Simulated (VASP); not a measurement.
# HfTe3: cell size against the level of theory

Wanted: equilibrium cells of HfTe3 at many levels, with their cost. The levels: LDA, PBEsol, r2SCAN, r2SCAN + rVV10, vdW-DF-cx, optB88-vdW, SCAN and rev-vdW-DF2. The start is a computed cell from the Materials Project.

Program: VASP 6.6.1. Level of theory: LDA; plane waves and PAW (Hf_pv, Te), in the first sound run; inputs show where later runs differ. Results are calculated unless marked as measured.

Report form: the programs' logs are mostly left out.

## (1) Starting point

Before any relaxation, the start is as follows. Symmetry: P2_1/m, No. 11, monoclinic system. Conventional cell: a = 5.947 Å, b = 3.985 Å, c = 10.419 Å, α = 90.00°, β = 97.83°, γ = 90.00°. Nearest to Hf lie 8 Te at 2.93 to 3.19 Å. Te has 1 Te at 2.77 Å and 2 Hf at 2.95 Å nearest. Te has 4 Hf at 2.93 to 3.19 Å nearest. Nearest to Te lie 1 Te at 2.77 Å and 2 Hf at 2.97 Å. Farther neighbours and most contacts between anions are not listed.

## (2) Relaxation with LDA

The start need not lie at this functional's minimum. ISIF = 3 frees volume, shape and positions, and EDIFFG sets the threshold on forces and stress at which the search stops. LDA, the lowest rung, knows the local density alone.

INCAR

```
SYSTEM = HfTe3
PREC = Accurate
ENCUT = 520
EDIFF = 1E-06
NELM = 100
ISMEAR = -1
SIGMA = 0.05
LREAL = .FALSE.
ALGO = Normal
GGA = CA
NBANDS = 36
LASPH = .TRUE.
LORBIT = 11
LWAVE = .FALSE.
LCHARG = .FALSE.
KPAR = 8
IBRION = 2
NSW = 60
ISIF = 3
EDIFFG = -0.01
```

POSCAR

```
HfTe3
1.0
    5.9467529013      0.0000000000      0.0000000000
    0.0000000000      3.9845076400      0.0000000000
   -1.4191061618      0.0000000000     10.3215976406
Hf Te
2 6
Direct
    0.2872549200      0.7500000000      0.1590253700
    0.7127450800      0.2500000000      0.8409746300
    0.4386488800      0.7500000000      0.6799736000
    0.5613511200      0.2500000000      0.3200264000
    0.7626237900      0.7500000000      0.0495296300
    0.2373762100      0.2500000000      0.9504703700
    0.9023559000      0.7500000000      0.6733292700
    0.0976441000      0.2500000000      0.3266707300
```

KPOINTS

```
Automatic mesh
0
Gamma
4 6 3
0 0 0
```

PAW data sets: Hf_pv and Te (PBE family, release 64).

The run is started by

```bash
$ mpirun -np 8 vasp_std
```

Elapsed: 7.8 min, on 8 MPI ranks of AMD EPYC 9R45, shared host; peak memory 3.4 GiB; 50 min of CPU time.

The k-mesh is coarse for a metal. The bonds form layers, held to each other by dispersion, which LDA lacks; its overbinding stands in for it by accident. Harder data sets than Hf_pv exist (the GW ones), and pressures, volumes and forces can shift noticeably with them. The PAW data sets were made with PBE, though LDA sets exist; this is a small mismatch. After so large a change of volume the plane waves of the start cell no longer fit, so the final stress carries a basis-set error. The run keeps the 4 symmetry operations of its start, so it cannot find a distortion of lower symmetry.

Relaxation path (22 of 32):

```csv
step,energy less that of the first step (eV),largest force (eV/Å),pressure (GPa),volume (Å³)
1,0.0000,0.4506,-3.48,244.57
2,-0.1582,1.0636,3.11,221.75
4,-0.3241,0.3697,0.20,226.53
5,-0.3340,0.2776,0.13,225.52
7,-0.3642,0.2021,-0.38,225.66
8,-0.3748,0.2079,0.17,223.41
10,-0.3826,0.2198,0.58,221.41
11,-0.3961,0.1899,0.45,220.65
13,-0.4119,0.2565,0.14,218.66
14,-0.4120,0.2360,0.16,218.80
16,-0.4219,0.0689,-0.65,219.95
17,-0.4248,0.0631,-0.52,219.44
19,-0.4298,0.1518,-0.02,217.45
20,-0.4321,0.1241,0.01,217.15
22,-0.4354,0.0315,-0.01,216.58
23,-0.4354,0.0358,-0.07,216.73
25,-0.4357,0.0192,-0.01,216.52
26,-0.4360,0.0246,0.01,216.38
28,-0.4363,0.0141,-0.04,216.24
29,-0.4363,0.0161,-0.04,216.23
31,-0.4364,0.0141,-0.02,216.08
32,-0.4364,0.0080,0.02,215.95
```

```csv
cell as run,before,after,change
a (Å),5.947,5.865,-1.4 %
b (Å),3.985,3.727,-6.5 %
c (Å),10.419,9.973,-4.3 %
β (°),97.83,97.84,+0.0 %
volume (Å³/atom),30.57,26.99,-11.7 %
```

The atoms that moved most (Å, as changes of fractional coordinates times the final cell):

```csv
atom,dx,dy,dz,length
Te4,0.064,0.000,0.166,0.178
Te3,-0.064,0.000,-0.166,0.178
Te7,0.087,0.000,-0.142,0.166
Te8,-0.087,0.000,0.142,0.166
Hf1,0.001,0.000,0.087,0.087
Hf2,-0.001,0.000,-0.087,0.087
Te6,0.002,0.000,-0.073,0.073
Te5,-0.002,0.000,0.073,0.073
```

The relaxed structure:

```cif
data_structure
_symmetry_space_group_name_H-M 'P 1'
_symmetry_Int_Tables_number 1
_cell_length_a 5.8654
_cell_length_b 3.7266
_cell_length_c 9.9727
_cell_angle_alpha 90.000
_cell_angle_beta 97.839
_cell_angle_gamma 90.000
_cell_volume 215.95
loop_
_atom_site_label
_atom_site_type_symbol
_atom_site_fract_x
_atom_site_fract_y
_atom_site_fract_z
_atom_site_occupancy
Hf1 Hf 0.28955 0.75000 0.16788 1
Hf2 Hf 0.71045 0.25000 0.83212 1
Te3 Te 0.42386 0.75000 0.66316 1
Te4 Te 0.57614 0.25000 0.33684 1
Te5 Te 0.76406 0.75000 0.05693 1
Te6 Te 0.23594 0.25000 0.94307 1
Te7 Te 0.91380 0.75000 0.65897 1
Te8 Te 0.08620 0.25000 0.34103 1
```

Numbers from this step:

* electrons: 56
* bands: 36
* irreducible k-points: 28
* symmetry operations: 4
* free energy (TOTEN): -49.58 eV
* energy at zero smearing: -49.57 eV
* Fermi energy: 6.595 eV
* pressure: 0.01797 GPa
* metallic: yes
* SCF cycles over all ionic steps: 218

It ends with a largest force of 0.008 eV/Å and a pressure of 0.02 GPa. The conventional cell has a = 5.865, b = 3.727 and c = 9.973 Å.

## (3) Relaxation with PBEsol

This step: PBEsol; plane waves and PAW (Hf_pv, Te) (VASP 6.6.1).

PBEsol restores the gradient expansion of exchange and is tuned for the cells of solids.

Changes to INCAR since step 2:

```diff
@@ -9,3 +9,3 @@
 ALGO = Normal
-GGA = CA
+GGA = PS
 NBANDS = 36
```

POSCAR is that of step 2.

KPOINTS is that of step 2.

The run is started by

```bash
$ mpirun -np 8 vasp_std
```

Elapsed: 13 min, on 8 MPI ranks; peak memory 4 GiB.

The bonds form layers, held to each other by dispersion, which PBEsol lacks, so the spacing between them is unreliable. The PAW data sets were made with PBE, which is usual practice but a small mismatch for other functionals.

Relaxation path (22 of 58):

```csv
step,energy less that of the first step (eV),largest force (eV/Å),pressure (GPa),volume (Å³)
1,0.0000,0.4558,-2.19,244.57
4,-0.2225,0.2433,0.09,230.83
6,-0.2461,0.1595,-0.18,230.28
9,-0.2611,0.1783,0.53,226.29
12,-0.2733,0.1746,-0.21,226.64
15,-0.2825,0.1007,0.05,224.33
17,-0.2883,0.0861,0.16,223.51
20,-0.2931,0.0489,-0.14,223.45
23,-0.2942,0.0510,0.01,222.54
25,-0.2939,0.0471,-0.18,221.49
28,-0.2960,0.0256,0.09,221.06
31,-0.2964,0.0181,-0.01,221.12
34,-0.2965,0.0241,-0.01,221.06
36,-0.2968,0.0214,0.11,220.85
39,-0.2971,0.0242,0.06,221.15
42,-0.2976,0.0223,0.00,221.55
44,-0.2979,0.0333,0.02,221.63
47,-0.2983,0.0206,-0.03,221.94
50,-0.2988,0.0229,-0.09,222.05
53,-0.2990,0.0160,0.00,221.76
55,-0.2991,0.0106,0.01,221.69
58,-0.2992,0.0077,0.01,221.58
```

```csv
cell as run,before,after,change
a (Å),5.947,5.900,-0.8 %
b (Å),3.985,3.739,-6.2 %
c (Å),10.419,10.112,-2.9 %
β (°),97.83,96.67,-1.2 %
volume (Å³/atom),30.57,27.70,-9.4 %
```

The atoms that moved most (Å, as changes of fractional coordinates times the final cell):

```csv
atom,dx,dy,dz,length
Te8,-0.156,0.000,0.105,0.189
Te7,0.156,0.000,-0.105,0.189
Te3,0.009,0.000,-0.160,0.160
Te4,-0.009,0.000,0.160,0.160
Hf1,-0.029,0.000,0.071,0.077
Hf2,0.029,0.000,-0.071,0.077
Te6,0.015,0.000,-0.068,0.070
Te5,-0.015,0.000,0.068,0.070
```

Final coordinates:

```xyz
8
Lattice="5.8995 0.0000 0.0685 0.0000 3.7393 0.0000 -1.2910 0.0000 10.0297" Properties=species:S:1:pos:R:3 pbc="T T T"
Hf    1.4599    2.8045    1.6861
Hf    3.1486    0.9348    8.4121
Te    1.7192    2.8045    6.6900
Te    2.8893    0.9348    3.4082
Te    4.4200    2.8045    0.6174
Te    0.1885    0.9348    9.4807
Te    4.6107    2.8045    6.7098
Te   -0.0022    0.9348    3.3883
```

This step gave:

| Quantity | Value |
| --- | --- |
| free energy (TOTEN) | -47.35 eV |
| energy at zero smearing | -47.34 eV |
| Fermi energy | 6.421 eV |
| pressure | 0.008828 GPa |
| SCF cycles over all ionic steps | 366 |

It ends at 27.70 Å³/atom, -9.4 % from the start, with 0.01 GPa left. The conventional cell has a = 5.900, b = 3.739 and c = 10.112 Å.

## (4) Relaxation with r2SCAN

This step: r2SCAN; plane waves and PAW (Hf_pv, Te) (VASP 6.6.1).

r2SCAN adds the kinetic-energy density, costs more than a GGA and is run with LASPH.

Changes to INCAR since step 3:

```diff
@@ -9,5 +9,5 @@
 ALGO = Normal
-GGA = PS
+METAGGA = R2SCAN
+LASPH = .TRUE.
 NBANDS = 36
-LASPH = .TRUE.
 LORBIT = 11
```

POSCAR is that of step 3.

KPOINTS is that of step 3.

The run is started by

```bash
$ mpirun -np 8 vasp_std
```

The job ended after 17 min (8 MPI ranks; peak memory 4.2 GiB).

The bonds form layers, held to each other by dispersion, which r2SCAN holds only at short range, so the spacing between them may come out too wide.

Relaxation path (22 of 23):

```csv
step,energy less that of the first step (eV),largest force (eV/Å),pressure (GPa),volume (Å³)
1,0.0000,0.2787,0.04,244.57
2,-0.0281,0.2352,-0.32,244.83
3,-0.0289,0.2219,-0.38,244.88
4,-0.0362,0.1429,0.29,242.31
5,-0.0366,0.1143,0.16,242.77
6,-0.0398,0.0661,-0.09,243.18
7,-0.0398,0.0617,-0.11,243.22
8,-0.0410,0.0362,-0.03,242.55
9,-0.0413,0.0278,0.03,242.10
10,-0.0415,0.0276,-0.04,242.19
11,-0.0415,0.0288,-0.05,242.20
13,-0.0418,0.0308,0.06,241.58
14,-0.0418,0.0294,0.04,241.67
15,-0.0419,0.0245,0.03,241.66
16,-0.0421,0.0270,-0.01,241.61
17,-0.0422,0.0179,-0.01,241.54
18,-0.0423,0.0129,-0.01,241.36
19,-0.0423,0.0124,0.00,241.22
20,-0.0424,0.0148,0.05,240.91
21,-0.0424,0.0138,0.04,240.92
22,-0.0424,0.0121,0.01,240.94
23,-0.0425,0.0091,0.01,240.96
```

```csv
cell as run,before,after,change
a (Å),5.947,5.992,+0.8 %
b (Å),3.985,3.922,-1.6 %
c (Å),10.419,10.355,-0.6 %
β (°),97.83,98.03,+0.2 %
volume (Å³/atom),30.57,30.12,-1.5 %
```

The atoms that moved most (Å, as changes of fractional coordinates times the final cell):

```csv
atom,dx,dy,dz,length
Hf1,0.000,0.000,0.044,0.044
Hf2,0.000,0.000,-0.044,0.044
Te3,-0.021,0.000,-0.026,0.034
Te4,0.021,0.000,0.026,0.034
Te7,0.028,0.000,0.001,0.028
Te8,-0.028,0.000,-0.001,0.028
Te6,-0.002,0.000,-0.022,0.022
Te5,0.002,0.000,0.022,0.022
```

The relaxed structure:

```
Hf Te
1.0
     5.99243    0.00000   -0.00456
     0.00000    3.92162    0.00000
    -1.43791    0.00000   10.25452
Hf Te
2 6
Direct
  0.28830 0.75000 0.16335
  0.71170 0.25000 0.83665
  0.43445 0.75000 0.67744
  0.56555 0.25000 0.32256
  0.76345 0.75000 0.05171
  0.23655 0.25000 0.94829
  0.90700 0.75000 0.67341
  0.09300 0.25000 0.32659
```

It ends at 30.12 Å³/atom, -1.5 % from the start, with 0.00 GPa left. The conventional cell has a = 5.992, b = 3.922 and c = 10.355 Å.

## (5) Relaxation with r2SCAN + rVV10

This step: r2SCAN with rVV10; plane waves and PAW (Hf_pv, Te) (VASP 6.6.1).

LUSE_VDW switches on a nonlocal correlation term for dispersion.

Changes to INCAR since step 4:

```diff
@@ -10,2 +10,6 @@
 METAGGA = R2SCAN
+LUSE_VDW = .TRUE.
+IVDW_NL = 2
+BPARAM = 11.95
+CPARAM = 0.0093
 LASPH = .TRUE.
```

POSCAR is that of step 4.

KPOINTS is that of step 4.

The run is started by

```bash
$ mpirun -np 8 vasp_std
```

Run time: 30 min. Hardware: 8 MPI ranks; peak memory 7.4 GiB.

The run was stopped at its time limit, by a STOPCAR file.

By then 18 ionic steps had been finished.

More ranks or a longer limit would be the way on, or going on from the last geometry.

## (6) Relaxation with vdW-DF-cx

This step: vdW-DF-cx; plane waves and PAW (Hf_pv, Te) (VASP 6.6.1).

vdW-DF-cx takes its exchange from the same plasmon model as its correlation.

Changes to INCAR since step 5:

```diff
@@ -9,7 +9,5 @@
 ALGO = Normal
-METAGGA = R2SCAN
+GGA = CX
+AGGAC = 0
 LUSE_VDW = .TRUE.
-IVDW_NL = 2
-BPARAM = 11.95
-CPARAM = 0.0093
 LASPH = .TRUE.
```

POSCAR is that of step 5.

KPOINTS is that of step 5.

The run is started by

```bash
$ mpirun -np 8 vasp_std
```

Wall time 30 min (8 MPI ranks); peak memory 8.2 GiB.

The run was stopped at its time limit, by a STOPCAR file.

By then 22 ionic steps had been finished.

More ranks or a longer limit would be the way on, or going on from the last geometry.

## (7) Relaxation with optB88-vdW

This step: optB88-vdW; plane waves and PAW (Hf_pv, Te) (VASP 6.6.1).

optB88-vdW pairs nonlocal correlation with a B88-type exchange refitted to the binding of molecular dimers.

Changes to INCAR since step 6:

```diff
@@ -9,5 +9,7 @@
 ALGO = Normal
-GGA = CX
+GGA = BO
 AGGAC = 0
 LUSE_VDW = .TRUE.
+PARAM1 = 0.1833333333
+PARAM2 = 0.22
 LASPH = .TRUE.
```

POSCAR is that of step 6.

KPOINTS is that of step 6.

The run is started by

```bash
$ mpirun -np 8 vasp_std
```

Wall time 30 min (8 MPI ranks); peak memory 8.2 GiB.

The run was stopped at its time limit, by a STOPCAR file.

By then 22 ionic steps had been finished.

More ranks or a longer limit would be the way on, or going on from the last geometry.

## (8) Relaxation with SCAN

This step: SCAN; plane waves and PAW (Hf_pv, Te) (VASP 6.6.1).

SCAN adds the kinetic-energy density; it is numerically more delicate than r2SCAN.

Changes to INCAR since step 7:

```diff
@@ -9,7 +9,3 @@
 ALGO = Normal
-GGA = BO
-AGGAC = 0
-LUSE_VDW = .TRUE.
-PARAM1 = 0.1833333333
-PARAM2 = 0.22
+METAGGA = SCAN
 LASPH = .TRUE.
```

POSCAR is that of step 7.

KPOINTS is that of step 7.

The run is started by

```bash
$ mpirun -np 8 vasp_std
```

Elapsed: 28 min, on 8 MPI ranks; peak memory 4.2 GiB; 3.3 h of CPU time.

The bonds form layers, held to each other by dispersion, which SCAN holds only at short range, so the spacing between them may come out too wide.

It ends at 29.14 Å³/atom, -4.7 % from the start, with -0.01 GPa left. The conventional cell has a = 5.929, b = 3.863 and c = 10.281 Å.

## (9) Relaxation with rev-vdW-DF2

This step: rev-vdW-DF2; plane waves and PAW (Hf_pv, Te) (VASP 6.6.1).

rev-vdW-DF2 revises the exchange of vdW-DF2 for solids.

Changes to INCAR since step 8:

```diff
@@ -9,3 +9,8 @@
 ALGO = Normal
-METAGGA = SCAN
+GGA = MK
+AGGAC = 0
+LUSE_VDW = .TRUE.
+PARAM1 = 0.1234
+PARAM2 = 0.711357
+ZAB_VDW = -1.8867
 LASPH = .TRUE.
```

POSCAR is that of step 8.

KPOINTS is that of step 8.

The run is started by

```bash
$ mpirun -np 8 vasp_std
```

Elapsed: 10 min, on 8 MPI ranks; peak memory 8.1 GiB.

The run was stopped at its time limit, by a STOPCAR file.

By then 8 ionic steps had been finished.

More ranks or a longer limit would be the way on, or going on from the last geometry.

## (10) The cells as a table

This step: relaxed cells at several levels; plane waves and PAW (VASP 6.6.1).

Derived from the runs above.

Lengths are those of the conventional cell; cost is the wall time of each run, as given at its step, times its ranks, without the set-up around it. Results by level, by row:

```csv
level,volume (Å³/atom),change from the start (%),a (Å),b (Å),c (Å),cost (core minutes)
LDA,26.99,-11.7,5.865,3.727,9.973,62.3
PBEsol,27.7,-9.4,5.9,3.739,10.11,106
r2SCAN,30.12,-1.5,5.992,3.922,10.36,132
SCAN,29.14,-4.7,5.929,3.863,10.28,227
```

## (11) What came out

```
volume, LDA    : 26.99 Å³/atom
volume, PBEsol : 27.70 Å³/atom
volume, r2SCAN : 30.12 Å³/atom
volume, SCAN   : 29.14 Å³/atom
```

What this shows: For HfTe3 the levels give volumes between 26.99 Å³/atom (LDA) and 30.12 Å³/atom (r2SCAN), a spread of 11.6 %, while the cost of the finished runs spans a factor of 3.6. The costs hold the number of ionic steps as well as the price of the functional. The bonds form layers, so levels without dispersion can't be trusted for the spacing between them. Within 0.02 Å all end in space group P2_1/m; the runs can't lower the symmetry of the start. The k-sampling is coarse for a metal, so the Fermi level, pressures and the shape of the cell carry errors. Spin-orbit coupling is left out. Not obtained: r2SCAN + rVV10, because the run hit its time limit. Not obtained: vdW-DF-cx, because the run hit its time limit. Not obtained: optB88-vdW, because the run hit its time limit. Not obtained: rev-vdW-DF2, because the run hit its time limit. Each is a single relaxation on the plane waves of the start cell, so larger changes of volume carry a basis-set error that was not tested here. Zero-point and thermal expansion are not included.

[Lines on the potential files, build, host, timing and source positions are cut from VASP's logs without a mark.]

[Logs are printed without paths, hosts, clocks, repeated set-up lines and the standing remarks that a program may print on its own settings, such as how far it seeks lower states.]

[Hosts, paths, dates, database ids (printed as entryN), source tags and the programs' standing remarks are cut or masked in the printed files.]

[A measured line is paired with the nearest computed mode of its activity, which favours agreement.]

[In band tables of VASP the shares of atoms and orbitals are scaled to a sum of 1 inside the atoms' spheres.]
